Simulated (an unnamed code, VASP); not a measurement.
# TiSeS in two plane-wave programs

One calculation is typed for both programs; each brings its own data sets. How far apart do they land? The structure shown is the end of the unnamed-code relaxation below.

Main program and level: unnamed code; plane waves, with VASP 6.6.1 beside it; PBEsol with D3(BJ).

## (1) Set-up

The cell holds 3 atoms: 1 Se, 1 Ti and 1 S. Its edges and angles: a = 3.364 Å, b = 3.364 Å, c = 17.920 Å, α = 90.0°, β = 90.0°, γ = 120.0°. It derives from TiSeS. As first built, before any earlier steps moved the atoms or strained the cell (in the runner's words): kind sheets cut from a layered crystal; sheets 1. Vacuum lies along c.

## (2) the unnamed code: relaxation, PBEsol with D3(BJ)

The unnamed code runs on its default PAW (the set named soft_2) files.

This run makes the geometry at which the two programs are then compared.

Input file input.yaml:

```yaml
crystal:
  lattice:
    - [3.48826798, 0.0, 0.0]
    - [-1.74413399, 3.020928686, 0.0]
    - [0.0, 0.0, 17.9203091127]
  atoms:
    - { symbol: Se, position: [0.666666667, 0.333333333, 0.581480434] }
    - { symbol: Ti, position: [0.333333333, 0.666666667, 0.492743543] }
    - { symbol: S, position: [0.0, 0.0, 0.418519566] }
kpoints:
  mp_grid: { grid: [12, 12, 1] }
scf:
  occupations: { method: fermi_dirac, width: 0.05 }
  n_extra_bands: 8
hamiltonian:
  xc: pbesol
  pseudopotentials: { kind: paw }
  dispersion: d3bj
output:
  forces: true
  write_potential: true
  volumetric_format: []
efield:
  axis: 3
  dipole_correction: true
relax:
  f_tol: 0.03
  max_steps: 45
  cell: { fix: [c, alpha, beta] }
```

The run is started by

```console
dft run input.yaml --threads 2 --pin off --max-ram 4096MiB --backend cpu --events-out ev --progress --plain --runs-dir out
```

Numbers of over 12 decimals in the logs are rounded to 6 here.

What it wrote:

```text
scf.n_extra_bands = 8 over 17 filled bands (N_el = 34.0): the run solves 25 bands
Engine: dft, aarch64-unknown-linux-gnu
Pseudopotentials: kind: paw
Pseudopotential: Se, paw, valence charge 16, recommended cutoff 420 eV (normal), Se.paw
Pseudopotential: Ti, paw, valence charge 12, recommended cutoff 420 eV (normal), Ti.paw
Pseudopotential: S, paw, valence charge 6, recommended cutoff 420 eV (normal), S.paw
Functional definition: PBEsol
  exchange = pbesol_x
  correlation = pbesol_c
Crystal: 3 atoms, lattice volume = 188.841 Å³
Basis set: ecut = 420 eV, 3689 PW (Γ), exchange–correlation on 48×48×240 points (8 copies of the dense FFT grid, shifted against one another)
Bands: 25, of which v1, the nominal top of the filled ones, is band 17 counted from 1 (16 counted from 0)
Symmetry: 6 space group operations
Space group: P3m1 (ITA 156), of the structure as read, at distance tolerance 5.7e-5 Å
k-points: 19 of 144 (time reversal used)
Non-local potential: Se, projectors of the file, l = 0: 2, l = 1: 2, l = 2: 3, l = 3: 1
Non-local potential: Ti, projectors of the file, l = 0: 3, l = 1: 2, l = 2: 3, l = 3: 1
Non-local potential: S, projectors of the file, l = 0: 2, l = 1: 2, l = 2: 2
PAW form: soft (Blöchl's): semilocal exchange-correlation on the pseudo side does not see the compensation charge
PAW frozen core: Se, regenerated for the run's functional, and the local potential with it (the file was generated under x = pbe(κ = 0.804, μ = 0.219515), c = pbe(β = 0.066725))
PAW frozen core: Ti, regenerated for the run's functional, and the local potential with it (the file was generated under x = pbe(κ = 0.804, μ = 0.219515), c = pbe(β = 0.066725))
PAW frozen core: S, regenerated for the run's functional, and the local potential with it (the file was generated under x = pbe(κ = 0.804, μ = 0.219515), c = pbe(β = 0.066725))
PAW one-centre angular grid: Se, 590 points (default); XC on 64 Gauss nodes
PAW one-centre angular grid: Ti, 590 points (default); XC on 64 Gauss nodes
PAW one-centre angular grid: S, 110 points (default); XC on 64 Gauss nodes
Initial density: superposition of atomic densities (neutral atoms: chi_scale 0, normalization atom), corrected by the library's trained network
Initial wavefunctions: pseudopotential atomic-orbital guess
Functional: x = pbesol(κ = 0.804, μ = 0.123457), c = pbesol(β = 0.046)
SCF iter   1: F=—  HF=-8787.344737 eV  |F-HF|=—  |Δ(HF+E_count)|=         —  Δρ=3.55e-3  dr2=1.30e-1  ethr=1.77e-3  p=0.025 e·Å  D=2.43e-2 V/Å  ΔV_dip=-0.44 eV  dr2_dipole=3.43e-2  V_vac-E_F(+/−)=5.37/5.80 eV  ⟨swp⟩=8.4  Hψ=2675  notcnv=0  defer=6
efield: sawtooth ramp at fractional position 0.9500 (placed from the atoms, in the widest stretch of the axis that holds none; the zero of the levels goes with the place), width 0.1000; the density the first Hamiltonian is built on has a dipole p = 0.025 e·Å; the dipole correction subtracts the counter field D = 2.43e-2 V/Å, which shifts the + side's vacuum level by -0.44 eV against the − side's; the planar-averaged density in the ramp window peaks in size at 7.6e-5 e/Å³
preconditioner: auto → LDOS  [insulator: Δε(μ)=0.290 eV  Ē_g=8.972 eV  σ=0.050 eV  W_gap=0.72  n_scr=10 (ndim 8)  ℏωp=10.8 eV  f_vac=0.646  D(μ)=0.47/eV (n_scr^D=2)  ε∞_Penn≈2.5  β→1.0]
SCF iter   2: F=—  HF=-8787.494680 eV  |F-HF|=—  |Δ(HF+E_count)|=   1.50e-1  Δρ=1.13e-2  dr2=1.66e0  ethr=3.84e-4  p=-0.071 e·Å  D=-6.78e-2 V/Å  ΔV_dip=1.22 eV  dr2_dipole=4.36e-1  V_vac-E_F(+/−)=6.37/5.15 eV  ⟨swp⟩=3.7  Hψ=1007  notcnv=0  defer=30  recentre
SCF iter   3: F=—  HF=-8787.332420 eV  |F-HF|=—  |Δ(HF+E_count)|=   1.62e-1  Δρ=1.85e-3  dr2=2.67e-2  ethr=3.84e-4  p=0.014 e·Å  D=1.30e-2 V/Å  ΔV_dip=-0.23 eV  dr2_dipole=6.62e-3  V_vac-E_F(+/−)=5.44/5.67 eV  ⟨swp⟩=3.3  Hψ=1184  notcnv=0  defer=26
SCF iter   4: F=—  HF=-8787.329836 eV  |F-HF|=—  |Δ(HF+E_count)|=   2.58e-3  Δρ=4.54e-4  dr2=7.06e-4  ethr=7.86e-5  p=0.005 e·Å  D=4.51e-3 V/Å  ΔV_dip=-0.08 eV  dr2_dipole=7.73e-5  V_vac-E_F(+/−)=5.51/5.59 eV  ⟨swp⟩=2.4  Hψ=652  notcnv=0  defer=27
SCF iter   5: F=—  HF=-8787.329901 eV  |F-HF|=—  |Δ(HF+E_count)|=   6.46e-5  Δρ=1.12e-4  dr2=1.32e-5  ethr=2.08e-6  p=0.003 e·Å  D=3.24e-3 V/Å  ΔV_dip=-0.06 eV  dr2_dipole=8.72e-7  V_vac-E_F(+/−)=5.51/5.57 eV  ⟨swp⟩=2.0  Hψ=646  notcnv=0  defer=27
SCF iter   6: F=—  HF=-8787.329954 eV  |F-HF|=—  |Δ(HF+E_count)|=   5.29e-5  Δρ=2.64e-5  dr2=1.48e-6  ethr=3.88e-8  p=0.004 e·Å  D=3.38e-3 V/Å  ΔV_dip=-0.06 eV  dr2_dipole=8.14e-8  V_vac-E_F(+/−)=5.50/5.56 eV  ⟨swp⟩=2.5  Hψ=904  notcnv=0  defer=27
SCF iter   7: F=—  HF=-8787.329955 eV  |F-HF|=—  |Δ(HF+E_count)|=   1.39e-6  Δρ=9.26e-6  dr2=2.26e-7  ethr=4.34e-9  p=0.003 e·Å  D=3.33e-3 V/Å  ΔV_dip=-0.06 eV  dr2_dipole=3.64e-8  V_vac-E_F(+/−)=5.50/5.56 eV  ⟨swp⟩=2.0  Hψ=743  notcnv=0  defer=27
[...]
iter 1 solved again at ethr=2.11e-6 eV; its pass at ethr=3.10e-3 eV (dr2=7.19e-4 eV) is discarded
SCF iter   1: F=—  HF=-8787.397636 eV  |F-HF|=—  |Δ(HF+E_count)|=         —  Δρ=3.88e-4  dr2=7.15e-4  ethr=2.11e-6  p=0.005 e·Å  D=5.29e-3 V/Å  ΔV_dip=-0.09 eV  dr2_dipole=6.31e-6  V_vac-E_F(+/−)=5.38/5.47 eV  ⟨swp⟩=2.1  Hψ=2283  notcnv=0
[...]
iter 1 solved again at ethr=1.07e-6 eV; its pass at ethr=3.10e-3 eV (dr2=3.65e-4 eV) is discarded
SCF iter   1: F=—  HF=-8787.397241 eV  |F-HF|=—  |Δ(HF+E_count)|=         —  Δρ=2.92e-5  dr2=2.79e-7  ethr=1.07e-6  p=0.006 e·Å  D=5.74e-3 V/Å  ΔV_dip=-0.10 eV  dr2_dipole=4.02e-11  V_vac-E_F(+/−)=5.38/5.49 eV  ⟨swp⟩=3.3  Hψ=3942  notcnv=0
efield: sawtooth ramp at fractional position 0.9500 (handed on by an earlier solve), width 0.1000; the density the first Hamiltonian is built on has a dipole p = 0.006 e·Å; the dipole correction subtracts the counter field D = 5.74e-3 V/Å, which shifts the + side's vacuum level by -0.10 eV against the − side's; the planar-averaged density in the ramp window peaks in size at 7.1e-6 e/Å³
eigensolver tolerance schedule: the retry pair's looser diagonalisation over-reported the residual by 1309.15 of it (diagonalisation noise at 0.83 of the residual, at the tolerance the schedule requests for it); recorded, not acted on — ethr = c·dr2/N_el stays at c = 1.0e-1
preconditioner: auto → LDOS  [metal: Δε(μ)=0.050 eV  Ē_g=9.245 eV  σ=0.050 eV  W_gap=0.24  n_scr=10 (ndim 8)  ℏωp=11.2 eV  f_vac=0.641  D(μ)=1.07/eV (n_scr^D=4)  β→1.0]
SCF iter   2: F=—  HF=-8787.397236 eV  |F-HF|=—  |Δ(HF+E_count)|=   4.89e-6  Δρ=6.40e-6  dr2=2.26e-7  ethr=8.20e-10  p=0.006 e·Å  D=5.70e-3 V/Å  ΔV_dip=-0.10 eV  dr2_dipole=2.62e-8  V_vac-E_F(+/−)=5.39/5.49 eV  ⟨swp⟩=3.5  Hψ=973  notcnv=0
SCF iter   3: F=—  HF=-8787.397236 eV  |F-HF|=—  |Δ(HF+E_count)|=   1.05e-7  Δρ=4.17e-6  dr2=1.47e-7  ethr=6.64e-10  p=0.006 e·Å  D=5.75e-3 V/Å  ΔV_dip=-0.10 eV  dr2_dipole=2.66e-8  V_vac-E_F(+/−)=5.38/5.49 eV  ⟨swp⟩=2.0  Hψ=779  notcnv=0
SCF iter   4: F=—  HF=-8787.397236 eV  |F-HF|=—  |Δ(HF+E_count)|=   1.25e-8  Δρ=1.28e-6  dr2=3.35e-9  ethr=4.31e-10  p=0.006 e·Å  D=5.73e-3 V/Å  ΔV_dip=-0.10 eV  dr2_dipole=4.11e-10  V_vac-E_F(+/−)=5.38/5.49 eV  ⟨swp⟩=1.8  Hψ=498  notcnv=0
SCF iter   5: F=—  HF=-8787.397236 eV  |F-HF|=—  |Δ(HF+E_count)|=   2.49e-9  Δρ=2.47e-7  dr2=1.87e-10  ethr=9.85e-12  p=0.006 e·Å  D=5.73e-3 V/Å  ΔV_dip=-0.10 eV  dr2_dipole=2.99e-11  V_vac-E_F(+/−)=5.38/5.49 eV  ⟨swp⟩=2.0  Hψ=781  notcnv=0
SCF iter   6: F=-8787.397236 eV  HF=-8787.397236 eV  |F-HF|=1.15e-10  |Δ(HF+E_count)|=  4.55e-10  Δρ=6.79e-8  dr2=6.28e-12  ethr=1.00e-12  p=0.006 e·Å  D=5.73e-3 V/Å  ΔV_dip=-0.10 eV  dr2_dipole=1.03e-13  V_vac-E_F(+/−)=5.38/5.49 eV  ⟨swp⟩=7.4  Hψ=2712  notcnv=0
SCF 5 converged in 6 iterations: F = -8787.397236 eV  dr2 = 6.28e-12
relax step   5: F+E_penalty+E_count = -8787.39723618 eV  Δ(F+E_penalty+E_count) = +3.486e-4 eV  max|allowed force component| = 1.268e-2 eV/Å  Δτ_max = 0.0000 Å  P = -0.002 GPa  Ω = 175.644 Å³  fix = [c, alpha, beta]  reactions: c -0.008 GPa  stress off target by 4.86e-4 GPa on what of the cell is left free  SCF on the basis re-selected at this cell (its energy is not comparable with the rows above)  (6 SCF iters)
basis re-selected at this cell: Δ(F+E_penalty+E_count) = +3.486e-4 eV, ΔP = +0.001 GPa vs the last step (what re-selecting the basis moved, of the pressure what is left beyond the Pulay correction that the steps carried, after the strain that the cell walked since its last selection, with what the two solves' SCF thresholds leave and, on support functions, any second-order correction that the steps lacked; it is no m [...]
SCF converged after 6 iterations
Free energy (F): -8787.397236 eV
Harris-Foulkes:  -8787.397236 eV  (|F-HF|=1.15e-10)
Internal energy: -8787.389136 eV  (E = F + TS)
E sigma→0 (E₀):  -8787.393186 eV
Entropy (-TS):   -0.008101 eV (-2.700 meV/atom)
Fermi energy:    -0.512577 eV
Dipole field:    D = 0.005729 V/Å  (p = 0.005561 e·Å, saw-weighted, corrected)
Work function:   Φ+ = 5.3845 eV   Φ− = 5.4871 eV
Levels:          The Fermi level and band energies are counted from a zero that moves with the ramp; work functions are not
--- Per-component energies (eV) ---
  E_band       = -890.351031
  E_kinetic    = 499.176596
  E_local      = -21747.751175  (includes V_loc(G=0)·N_el)
  E_nonlocal   = -556.416599
  E_hartree    = 10589.700594
  E_xc         = -297.547296
  E_vxc        = -308.733378  (∫ρ·V_xc dr)
  E_paw        = -3473.483151  (= ΣΔE_a)
  E_vpaw       = 44.050001  (= ΣTr[D̂ρ^β])
  E_aug_tail   = -0.000454  (compensation charges beyond the density's cutoff)
  E_efield     = 0.000016  (sawtooth field / dipole correction)
  E_vefield    = -0.077064  (∫n·V_field dr)
  E_ewald      = 6198.432489
  E_disp       = -0.709940  (pairwise vdW)
  E_core_change = 1.209784  (= ΣΔE_core)
  E_smearing   = -0.008101  (= −TS)
  E_closure    = -0.000000  (closes the sum)
  Σ components = -8787.397236   (vs F -8787.397236, Δ=0.00e0)
--- Forces (eV/Å), atoms counted from 1 ---
  atom   1  Se     0.00000000    -0.00000000     0.00609882
  atom   2  Ti     0.00000000     0.00000000    -0.01268109
  atom   3  S     -0.00000000     0.00000000     0.00658281
  max |Σ_I F_I| component: 5.36e-7 eV/Å
--- Stress (GPa, compression-positive) ---
        0.000486       0.000000       0.000000
        0.000000       0.000486       0.000000
        0.000000       0.000000      -0.008441
  P = ⅓ Tr σ = -0.0025 GPa (-0.025 kbar)
--- Band table (eV; the first three rows and the last of 19) ---
  k-point 0: bands = [... 13 lower, -3.0483, -2.2764, 0.0479, 0.0479, 0.1431, 0.1431, 0.4684, 3.3397, ... 4 higher]
  k-point 1: bands = [... 13 lower, -3.0277, -2.0112, -0.8071, -0.4730, 0.2138, 0.6345, 0.7876, 2.9551, ... 4 higher]
  k-point 2: bands = [... 13 lower, -2.9888, -2.1510, -1.6696, -0.9601, 0.0763, 1.0204, 1.0410, 2.4712, ... 4 higher]
  k-point 18: bands = [... 13 lower, -4.7292, -3.4365, -3.0558, -2.9153, 0.8760, 1.0974, 1.1464, 2.7114, ... 4 higher]
--- Relaxed structure (4 steps of the walk, 4 accepted, 1 SCFs on fresh bases) ---
  F+E_penalty+E_count = -8787.39723618 eV   max|allowed force component| = 1.268e-2 eV/Å   (the final SCF, on the basis selected at the relaxed cell)
  cell:  # Å, volume = 175.6437 Å³
    - [3.364172, -9.184956419700202e-18, 0]
    - [-1.682086, 2.913458, 0]
    - [0, 0, 17.9203091127]
  atoms:
    - { symbol: Se, position: [0.666667, 0.333333, 0.583945] }
    - { symbol: Ti, position: [0.333333, 0.666667, 0.492509] }
    - { symbol: S, position: [0, 0, 0.416290] }
```

Wall time 18 s (2 threads of Arm Neoverse V1, shared host); peak memory 0.45 GiB.

Reading the cycles: dr2 is the Hartree energy of the density residual (eV), the measure of convergence; HF is the Harris–Foulkes estimate of the energy, which meets the free energy F at convergence.

(Part 1 of 2 ends here.)

[Lines on the potential files, build, host, timing and source positions are cut from VASP's logs without a mark.]

[Logs are printed without paths, hosts, clocks, repeated set-up lines and the standing remarks that a program may print on its own settings, such as how far it seeks lower states.]

[Hosts, paths, dates, database ids (printed as entryN), source tags and the programs' standing remarks are cut or masked in the printed files.]

[VASP runs that did not converge can be left out without a line of their own.]
